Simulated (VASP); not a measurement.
# Li5Mg (P-62m) in VASP: notebook

Aim: see how the results for Li5Mg move with the level of theory and the settings. Levels: BLYP, LDA, r2SCAN. Tasks: single point.

All numbers are computed with VASP 6.6.1; they aren't measurements. Logs are shortened: lines on timing, memory, paths and dates and some standing lists are left out, and cuts for length are marked.

**1. Starting point**

The structure is hexagonal, space group P-62m (No. 189). The conventional cell has a = 5.274 Å, b = 5.274 Å, c = 5.053 Å, α = 90.00°, β = 90.00°, γ = 120.00°. Li (site symmetry m2m) has 10 Li at 3.04 to 3.08 Å and 2 Mg at 3.07 Å as nearest neighbours. Around Li (site symmetry -6) lie 3 Mg at 3.05 Å and 9 Li at 3.05 to 3.08 Å. Mg (site symmetry -62m) is surrounded by 12 Li at 3.05 to 3.07 Å.

The cell comes from a database or a generator and needn't be the stable form of this composition.

**2. Single point, BLYP**

INCAR

```
SYSTEM = Li5Mg
AGGAC    = 1.0          
AGGAX    = 1.0          
ALDAC    = 0.0          
ALDAX    = 1.0          
ALGO     = Normal         ! electronic algorithm
EDIFF    = 1E-7           ! SCF threshold, eV
ENCUT    = 520            ! plane-wave cutoff, eV
GGA      = B5             ! functional
ISIF     = 2              ! what is computed and relaxed
ISMEAR   = 1              ! smearing method
LASPH    = .TRUE.         ! aspherical terms in the spheres
LCHARG   = .TRUE.         ! write CHGCAR
LELF     = .TRUE.         ! ELF
LREAL    = .FALSE.        ! projectors in reciprocal space
LVHAR    = .TRUE.       
LWAVE    = .FALSE.        ! write WAVECAR
NBANDS   = 18             ! bands
NELM     = 100            ! most SCF steps
PREC     = Accurate       ! precision mode
SIGMA    = 0.1            ! smearing width, eV
```

KPOINTS

```
k-points
0
G
  5 5 4
  0 0 0
```

POSCAR

```
Li5Mg
1.0
    5.2741300000      0.0000000000      0.0000000000
   -2.6370600000      4.5675300000      0.0000000000
    0.0000000000      0.0000000000      5.0532000000
Li Mg
5 1
Direct
    0.3322500000      0.0000000000      0.0000000000
    0.6666666667      0.3333333333      0.5000000000
    0.6677500000      0.6677500000      0.0000000000
    0.3333333333      0.6666666667      0.5000000000
    0.0000000000      0.3322500000      0.0000000000
    0.0000000000      0.0000000000      0.5000000000
```

Potentials or basis: VASP PAW PBE potentials, release 64 (Li_sv, Mg).

Command:

```console
cat potpaw_PBE.64/Li_sv/POTCAR potpaw_PBE.64/Mg/POTCAR > POTCAR
mpirun -np 1 vasp_std > vasp.out
```

OUTCAR:

```text
SYSTEM = Li5Mg
   EDIFF = 1E-7
   ENCUT = 520
   GGA = B5
   ISIF = 2
   ISMEAR = 1
   LASPH = .TRUE.
   LREAL = .FALSE.
   NELM = 100
   PREC = Accurate

 ion  position               nearest neighbor table
   1  0.332  0.000  0.000-   6 3.07   6 3.07
   2  0.667  0.333  0.500-   6 3.05   6 3.05   6 3.05
   3  0.668  0.668  0.000-   6 3.07   6 3.07
   4  0.333  0.667  0.500-   6 3.05   6 3.05   6 3.05
   5  0.000  0.332  0.000-   6 3.07   6 3.07
   6  0.000  0.000  0.500-   2 3.05   4 3.05   4 3.05   2 3.05   2 3.05   4 3.05   5 3.07   5 3.07
                             1 3.07   1 3.07   3 3.07   3 3.07

  LATTYP: Found a hexagonal cell.
 ALAT       =     5.2741300000
 C/A-ratio  =     0.9581106268

  Lattice vectors:

 A1 = (   5.2741300000,   0.0000000000,   0.0000000000)
 A2 = (  -2.6370600000,   4.5675300000,   0.0000000000)
 A3 = (   0.0000000000,   0.0000000000,   5.0532000000)

Analysis of symmetry for initial positions (statically):
=====================================================================
 Subroutine PRICEL returns:
 Original cell was already a primitive cell.

 Routine SETGRP: Setting up the symmetry group for a
 hexagonal supercell.

 Subroutine GETGRP returns: Found 12 space group operations
 (whereof 12 operations were pure point group operations)
 out of a pool of 24 trial point group operations.

The static configuration has the point symmetry D_3h.

Analysis of symmetry for dynamics (positions and initial velocities):
=====================================================================
 Subroutine PRICEL returns:
 Original cell was already a primitive cell.

 Routine SETGRP: Setting up the symmetry group for a
 hexagonal supercell.

 Subroutine GETGRP returns: Found 12 space group operations
 (whereof 12 operations were pure point group operations)
 out of a pool of 24 trial point group operations.

The dynamic configuration has the point symmetry D_3h.

 Subroutine INISYM returns: Found 12 space group operations
 (whereof 12 operations are pure point group operations),
 and found     1 'primitive' translations

----------------------------------------------------------------------------------------

                                     Primitive cell

[... 89 lines left out ...]
   LREAL  =      F    real-space projection
   EDIFFG = 0.1E-05   stopping-criterion for IOM
   NSW    =      0    number of steps for IOM
   IBRION =     -1    ionic relax: 0-MD 1-quasi-New 2-CG
   NFREE  =      0    steps in history (QN), initial steepest desc. (CG)
   ISIF   =      2    stress and relaxation
   ISYM   =      2    0-nonsym 1-usesym 2-fastsym
   POTIM  = 0.5000    time-step for ionic-motion
   TEBEG  =    0.0;   TEEND  =   0.0 temperature during run
   PSTRESS=    0.0 pullay stress
   NELECT =      17.0000    total number of electrons
   NUPDOWN=      -1.0000    fix difference up-down
   EMIN   =  10.00;   EMAX   =-10.00  energy-range for DOS
   EFERMI =   0.00;   METHOD = LEGACY
   ISMEAR =     1;   SIGMA  =   0.10  broadening in eV -4-tet -1-fermi 0-gaus
   EFERMI_NEDOS =   21; number of points for ismear=-14 and -15
   IALGO  =     38    algorithm
   IMIX   =      4    mixing-type and parameters
     AMIX     =   0.40;   BMIX     =  1.00
     AMIX_MAG =   1.60;   BMIX_MAG =  1.00
  volume/ion in A,a.u.               =      20.29       136.91
  Fermi-wavevector in a.u.,A,eV,Ry     =   0.849360  1.605057  9.815401  0.721412
  Thomas-Fermi vector in A             =   1.965168
   LORBIT       =      0    0 simple, 1 ext, 2 COOP (PROOUT), +10 PAW based schemes
   GGA     = B5    functional components
   LHFCALC =     F    Hartree Fock is set to
   AEXX    =    0.0000 exact exchange contribution
   IVDW    =     0    specifies the selected vdW correction
   LEPSILON=     F    determine dielectric tensor
   LRPA    =     F    only Hartree local field effects (RPA)
 non-spin polarized calculation
 Methfessel and Paxton  Order N= 1 SIGMA  =   0.10
  energy-cutoff  :      520.00
  volume of cell :      121.73
 maximum number of plane-waves:      3284
 NGX is ok and might be reduce to    40
   NGX = 19   NGY = 19   NGZ = 19

 number of electron      17.0000020 magnetization

 Free energy of the ion-electron system (eV)
  ---------------------------------------------------
  ext. energy  EPLUGINS =         0.00000000
  ---------------------------------------------------
  free energy    TOTEN  =        -8.84445756 eV

  energy without entropy =       -8.84116604  energy(sigma->0) =       -8.84336039

 E-fermi :   1.3896     XC(G=0):  -6.9559

 val. band max:        1.3813774864   @ k =   0.4000  -0.0000   0.2500
 cond. band min:       1.4518461490   @ k =   0.2000   0.2000   0.5000
 fundamental gap:      0.0704686626
 Fermi energy:         1.3895691113

 k-point     1 :       0.0000    0.0000    0.0000
  band No.  band energies     occupation
      1     -45.8006      2.00000
      2     -45.7866      2.00000
      3     -45.7866      2.00000
      4     -45.7137      2.00000
      5     -45.7051      2.00000
      6      -2.9308      2.00000
[... 292 lines left out ...]
      5     -45.7087      2.00000
      6      -1.0735      2.00000
[... 10 lines left out ...]
     17       7.8123      0.00000
     18       9.7123      0.00000

------------------------ aborting loop because EDIFF is reached ----------------------------------------

  FORCE on cell =-STRESS in cart. coord.  units (eV):
  Direction    XX          YY          ZZ          XY          YZ          ZX
  --------------------------------------------------------------------------------------
  -------------------------------------------------------------------------------------
  Total       -0.0378906     -0.0378906     -0.0528863     -0.0000000     -0.0000000      0.0000000
  in kB       -0.4987047     -0.4987046     -0.6960735     -0.0000005     -0.0000000      0.0000000
  external PRESSURE =      -0.5644943 kB  Pullay stress =       0.0000000 kB

 VOLUME and BASIS-vectors are now :
 -----------------------------------------------------------------------------
  energy-cutoff  :      520.00
  volume of cell :      121.73
      direct lattice vectors                 reciprocal lattice vectors
     5.274130000  0.000000000  0.000000000     0.189604731  0.109468148  0.000000000
    -2.637060000  4.567530000  0.000000000     0.000000000  0.218936712  0.000000000
     0.000000000  0.000000000  5.053200000     0.000000000  0.000000000  0.197894404

 POSITION                                       TOTAL-FORCE (eV/Angst)
 -----------------------------------------------------------------------------------
      1.75233      0.00000      0.00000        -0.054012     -0.000000      0.000000
      2.63707      1.52251      2.52660        -0.000000     -0.000000      0.000000
      1.76090      3.04997      0.00000         0.027006      0.046776     -0.000000
      0.00000      3.04502      2.52660        -0.000000     -0.000000      0.000000
     -0.87616      1.51756      0.00000         0.027006     -0.046776      0.000000
      0.00000      0.00000      2.52660        -0.000000     -0.000000      0.000000
 -----------------------------------------------------------------------------------
    total drift:                                0.000000      0.000003      0.000000

  FREE ENERGIE OF THE ION-ELECTRON SYSTEM (eV)
  ---------------------------------------------------
  free  energy   TOTEN  =        -8.8444575626 eV

  energy  without entropy=       -8.8411660380  energy(sigma->0) =       -8.84336039
```

stdout:

```text
POSCAR found type information on POSCAR LiMg
 POSCAR found :  2 types and       6 ions
 scaLAPACK will be used
 -----------------------------------------------------------------------------
|                                                                             |
|                                                                             |
|     You enforced a specific xc type in the INCAR file but a different       |
|     I HOPE YOU KNOW WHAT YOU ARE DOING!                                     |
|                                                                             |
 -----------------------------------------------------------------------------

 LDA part: xc-table for (Slater(with rela. corr.)+VWN5), standard interpolation
 POSCAR, INCAR and KPOINTS ok, starting setup
 FFT: planning ... GRIDC
 FFT: planning ... GRID_SOFT
 FFT: planning ... GRID
 WAVECAR not read
 entering main loop
```

It took 34 s on 1 thread of Intel Xeon 6975P-C (Granite Rapids), shared host; peak memory 0.23 GiB.

Results:

```
Free energy            : -8.8445 eV
Largest force          : 0.054 eV/Å
Band gap on the k mesh : none (metal or under the smearing width)
```

Forces in eV/Å, atoms in the order of the input:
```
Li  -0.054  0.000  0.000
Li   0.000  0.000  0.000
Li   0.027  0.047  0.000
Li   0.000  0.000  0.000
Li   0.027 -0.047  0.000
Mg   0.000  0.000  0.000
```

Caveat: the cutoff is under 1.25 times the usual one of these potentials, so pressure, stress and relaxed cells hold a basis-set (Pulay) error; the PAW data sets were made with another functional, which shifts forces and pressure a little.

(Continued in part 2 of 3.)
